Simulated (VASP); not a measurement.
# MnRh (Pm-3m) in VASP: further runs

MnRh is run at these levels: PBEsol; tasks: single point.

Everything below comes from runs of VASP 6.6.1. Logs are shortened: lines on timing, memory, paths and dates and some standing lists are left out, and cuts for length are marked.

## 1. The cell of the first run

The structure is cubic, space group Pm-3m (No. 221). Conventional cell: a = 2.788 Å, b = 2.788 Å, c = 2.788 Å, α = 90.00°, β = 90.00°, γ = 90.00°. Mn (site symmetry m-3m) has 8 Rh at 2.41 Å and 6 Mn at 2.79 Å within 3.2 Å. Within 3.2 Å of Rh (site symmetry m-3m) lie 8 Mn at 2.41 Å and 6 Rh at 2.79 Å.

## 2. Single point, PBEsol, collinear spin, ferromagnetic start (10.83 Å³/atom)

Contents of INCAR:

```
PREC     = Accurate       # precision mode
ENCUT    = 520            # plane-wave cutoff, eV
EDIFF    = 1E-7           # SCF threshold, eV
ISMEAR   = 0              # smearing method
SIGMA    = 0.15           # smearing width, eV
LREAL    = False          # projectors in reciprocal space
LASPH    = True           # aspherical terms in the spheres
NELM     = 150            # most SCF steps
ALGO     = Normal         # electronic algorithm
ISIF     = 2              # what is computed and relaxed
LWAVE    = False          # write WAVECAR
LCHARG   = False          # write CHGCAR
ISPIN    = 2              # spin polarisation
MAGMOM   = 2.8 0.8        # initial moments
LORBIT   = 11             # projections on sites
NUPDOWN  = 3.6            # fixed moment
LMAXMIX  = 4              # l up to which the mixer works
GGA      = PS             # functional
NBANDS   = 25             # bands
```

Contents of KPOINTS:

```
regular mesh
0
Gamma
  16 16 16
```

Contents of POSCAR:

```
MnRh
1.0
    2.7877011592      0.0000000000      0.0000000000
    0.0000000000      2.7877011592      0.0000000000
    0.0000000000      0.0000000000      2.7877011592
Mn Rh
1 1
Direct
    0.0000000000      0.0000000000      0.0000000000
    0.5000000000      0.5000000000      0.5000000000
```

Potentials or basis: VASP PAW PBE potentials, release 64 (Mn_pv, Rh_pv).

Command:

```console
$ cat potpaw_PBE.64/Mn_pv/POTCAR potpaw_PBE.64/Rh_pv/POTCAR > POTCAR
$ mpirun -np 1 vasp_std > vasp.out
```

OUTCAR:

```text
PREC = Accurate
   ENCUT = 520
   EDIFF = 1E-7
   ISMEAR = 0
   LREAL = False
   LASPH = True
   NELM = 150
   ISIF = 2
   ISPIN = 2
   LORBIT = 11
   NUPDOWN = 3.6
   GGA = PS

 ion  position               nearest neighbor table
   1  0.000  0.000  0.000-   2 2.41   2 2.41   2 2.41   2 2.41   2 2.41   2 2.41   2 2.41   2 2.41

   2  0.500  0.500  0.500-   1 2.41   1 2.41   1 2.41   1 2.41   1 2.41   1 2.41   1 2.41   1 2.41

  LATTYP: Found a simple cubic cell.
 ALAT       =     2.7877011592

  Lattice vectors:

 A1 = (   2.7877011592,   0.0000000000,   0.0000000000)
 A2 = (   0.0000000000,   2.7877011592,   0.0000000000)
 A3 = (   0.0000000000,   0.0000000000,   2.7877011592)

Analysis of symmetry for initial positions (statically):
=====================================================================
 Subroutine PRICEL returns:
 Original cell was already a primitive cell.

 Routine SETGRP: Setting up the symmetry group for a
 simple cubic supercell.

 Subroutine GETGRP returns: Found 48 space group operations
 (whereof 48 operations were pure point group operations)
 out of a pool of 48 trial point group operations.

The static configuration has the point symmetry O_h .

Analysis of symmetry for dynamics (positions and initial velocities):
=====================================================================
 Subroutine PRICEL returns:
 Original cell was already a primitive cell.

 Routine SETGRP: Setting up the symmetry group for a
 simple cubic supercell.

 Subroutine GETGRP returns: Found 48 space group operations
 (whereof 48 operations were pure point group operations)
 out of a pool of 48 trial point group operations.

The dynamic configuration has the point symmetry O_h .

Analysis of structural, dynamic, and magnetic symmetry:
=====================================================================
 Subroutine PRICEL returns:
 Original cell was already a primitive cell.

 Routine SETGRP: Setting up the symmetry group for a
 simple cubic supercell.

 Subroutine GETGRP returns: Found 48 space group operations
 (whereof 48 operations were pure point group operations)
 out of a pool of 48 trial point group operations.

The overall configuration has the point symmetry O_h .

 Subroutine INISYM returns: Found 48 space group operations
 (whereof 48 operations are pure point group operations),
[... 108 lines left out ...]
   NUPDOWN=       3.6000    fix difference up-down
   EMIN   =  10.00;   EMAX   =-10.00  energy-range for DOS
   EFERMI =   0.00;   METHOD = LEGACY
   ISMEAR =     0;   SIGMA  =   0.15  broadening in eV -4-tet -1-fermi 0-gaus
   EFERMI_NEDOS =   21; number of points for ismear=-14 and -15
   IALGO  =     38    algorithm
   IMIX   =      4    mixing-type and parameters
     AMIX     =   0.40;   BMIX     =  1.00
     AMIX_MAG =   1.60;   BMIX_MAG =  1.00
  volume/ion in A,a.u.               =      10.83        73.10
  Fermi-wavevector in a.u.,A,eV,Ry     =   1.783260  3.369872 43.266739  3.180016
  Thomas-Fermi vector in A             =   2.847483
   LORBIT       =     11    0 simple, 1 ext, 2 COOP (PROOUT), +10 PAW based schemes
   GGA     = PS    functional components
   LHFCALC =     F    Hartree Fock is set to
   AEXX    =    0.0000 exact exchange contribution
   IVDW    =     0    specifies the selected vdW correction
   LEPSILON=     F    determine dielectric tensor
   LRPA    =     F    only Hartree local field effects (RPA)
 spin polarized calculation
 Gauss-broadening in eV      SIGMA  =   0.15
  energy-cutoff  :      520.00
  volume of cell :       21.66
 maximum number of plane-waves:       624
 NGX is ok and might be reduce to    24
   NGX = 11   NGY = 11   NGZ = 11

 number of electron      28.0000007 magnetization       3.6000002

 Free energy of the ion-electron system (eV)
  ---------------------------------------------------
  ext. energy  EPLUGINS =         0.00000000
  ---------------------------------------------------
  free energy    TOTEN  =       -17.09689842 eV

  energy without entropy =      -17.07823729  energy(sigma->0) =      -17.08756785

 E-fermi :  13.9079     XC(G=0): -14.9416

 val. band max:       13.9078197819   @ k =   0.5000   0.1875   0.1250
 cond. band min:      13.8714853644   @ k =   0.3125   0.1875   0.1875
 fundamental gap:     -0.0363344175
 Fermi energy:        13.8629760682

 spin component 1

 k-point     1 :       0.0000    0.0000    0.0000
  band No.  band energies     occupation
      1     -35.6740      1.00000
      2     -35.6740      1.00000
      3     -35.6740      1.00000
      4     -33.4097      1.00000
      5     -33.4097      1.00000
      6     -33.4097      1.00000
[... 661 lines left out ...]
     24      34.0008      0.00000
     25      34.5786      0.00000

 [... further k-points ...]

 spin component 2

 k-point     1 :       0.0000    0.0000    0.0000
  band No.  band energies     occupation
      1     -33.1805      1.00000
      2     -33.1805      1.00000
      3     -33.1805      1.00000
      4     -32.2836      1.00000
      5     -32.2836      1.00000
      6     -32.2836      1.00000
[... 661 lines left out ...]
     24      34.8728      0.00000
     25      35.0323      0.00000

 [... further k-points ...]
[... 5 lines left out ...]
  --------------------------------------------------------------------------------------
  -------------------------------------------------------------------------------------
  Total        9.3071327      9.3071327      9.3071327     -0.0000000      0.0000000     -0.0000000
  in kB      688.3159621    688.3159621    688.3159621     -0.0000000      0.0000000     -0.0000000
  external PRESSURE =     688.3159621 kB  Pullay stress =       0.0000000 kB

 VOLUME and BASIS-vectors are now :
 -----------------------------------------------------------------------------
  energy-cutoff  :      520.00
  volume of cell :       21.66
      direct lattice vectors                 reciprocal lattice vectors
     2.787701159  0.000000000  0.000000000     0.358718508  0.000000000  0.000000000
     0.000000000  2.787701159  0.000000000     0.000000000  0.358718508  0.000000000
     0.000000000  0.000000000  2.787701159     0.000000000  0.000000000  0.358718508

 POSITION                                       TOTAL-FORCE (eV/Angst)
 -----------------------------------------------------------------------------------
      0.00000      0.00000      0.00000         0.000000      0.000000      0.000000
      1.39385      1.39385      1.39385         0.000000      0.000000      0.000000
 -----------------------------------------------------------------------------------
    total drift:                                0.000000      0.000000     -0.000000

  FREE ENERGIE OF THE ION-ELECTRON SYSTEM (eV)
  ---------------------------------------------------
  free  energy   TOTEN  =       -17.0968984177 eV

  energy  without entropy=      -17.0782372863  energy(sigma->0) =      -17.08756785

 total charge

# of ion       s       p       d       tot
------------------------------------------
    1        0.437   6.446   5.196  12.079
    2        0.501   6.437   7.312  14.250
--------------------------------------------------
tot          0.938  12.883  12.508  26.329

 magnetization (x)

# of ion       s       p       d       tot
------------------------------------------
    1        0.010   0.016   2.859   2.886
    2       -0.009  -0.004   0.649   0.637
--------------------------------------------------
tot          0.002   0.012   3.508   3.522
```

OSZICAR:

```text
N       E                     dE             d eps       ncg     rms          rms(c)
DAV:   1     0.288744999769E+03    0.28874E+03   -0.15471E+04 16972   0.144E+03
DAV:   2    -0.888896379136E+01   -0.29763E+03   -0.28342E+03 17068   0.420E+02
DAV:   3    -0.185995330882E+02   -0.97106E+01   -0.96202E+01 17658   0.849E+01
DAV:   4    -0.186727581898E+02   -0.73225E-01   -0.73190E-01 19188   0.729E+00
DAV:   5    -0.186736947683E+02   -0.93658E-03   -0.93595E-03 18854   0.845E-01    0.245E+01
DAV:   6    -0.185753768696E+02    0.98318E-01   -0.11772E+01 17076   0.480E+01    0.190E+01
DAV:   7    -0.173891215571E+02    0.11863E+01   -0.13769E+01 18532   0.366E+01    0.932E+00
DAV:   8    -0.170970602784E+02    0.29206E+00   -0.62474E-01 18348   0.119E+01    0.304E+00
DAV:   9    -0.170940574467E+02    0.30028E-02   -0.67681E-02 18255   0.247E+00    0.145E+00
DAV:  10    -0.170967851797E+02   -0.27277E-02   -0.72671E-03 18416   0.697E-01    0.405E-01
DAV:  11    -0.170968451159E+02   -0.59936E-04   -0.98139E-04 17884   0.337E-01    0.134E-01
DAV:  12    -0.170968960284E+02   -0.50913E-04   -0.83938E-05 19062   0.979E-02    0.560E-02
DAV:  13    -0.170968985996E+02   -0.25712E-05   -0.19332E-05 17677   0.566E-02    0.175E-02
DAV:  14    -0.170968984424E+02    0.15726E-06   -0.12079E-06 18502   0.112E-02    0.424E-03
DAV:  15    -0.170968984177E+02    0.24706E-07   -0.11546E-07 10190   0.316E-03
   1 F= -.17096898E+02 E0= -.17087568E+02  d E =-.186611E-01  mag=     3.6000
```

Run time: 2.8 min. Hardware: 1 thread of Intel Xeon 8259CL, shared host; peak memory 0.26 GiB.

Results:

| Quantity | Value |
| --- | --- |
| Free energy | -17.0969 eV |
| Pressure | 68.8 GPa |
| Net moment | 3.60 μB per cell |
| Site moments | Mn +2.89; Rh +0.64 μB |
| Valence electrons inside the program's atomic spheres | Mn 12.08; Rh 14.25 |

Caveat: the cell stands under pressure; the PAW data sets were made with another functional, which shifts forces and pressure a little; the total moment is fixed, so each spin has its own Fermi level.

## 3. Single point, PBEsol, collinear spin, ferromagnetic start (10.83 Å³/atom)

Contents of INCAR:

```
  PREC = Accurate
  ENCUT = 520
  EDIFF = 1E-6
  ISMEAR = 0
  SIGMA = 0.15
  LREAL = F
  LASPH = T
  NELM = 150
  ALGO = Normal
  ISIF = 2
  LWAVE = F
  LCHARG = F
  ISPIN = 2
  MAGMOM = 1.05 0.3
  LORBIT = 11
  NUPDOWN = 1.35
  LMAXMIX = 4
  GGA = PS
  NBANDS = 25
```

Contents of KPOINTS:

```
Automatic mesh
0
Gamma
  16 16 16
```

POSCAR is that of step 2.

Potentials or basis: VASP PAW PBE potentials, release 64 (Mn_pv, Rh_pv).

Command:

```console
$ cat potpaw_PBE.64/Mn_pv/POTCAR potpaw_PBE.64/Rh_pv/POTCAR > POTCAR
$ mpirun -np 1 vasp_std > vasp.out
```

Run time: 2.4 min. Hardware: 1 thread of Intel Xeon 8259CL, shared host; peak memory 0.26 GiB.

Results (log left out):

* Free energy: -16.7846 eV
* Pressure: 50.3 GPa
* Net moment: 1.35 μB per cell
* Site moments: Mn +1.08; Rh +0.25 μB
* Valence electrons inside the program's atomic spheres: Mn 12.11; Rh 14.19

Caveat: the cell stands under pressure; the PAW data sets were made with another functional, which shifts forces and pressure a little; the total moment is fixed, so each spin has its own Fermi level.

(Continued in part 2 of 2.)
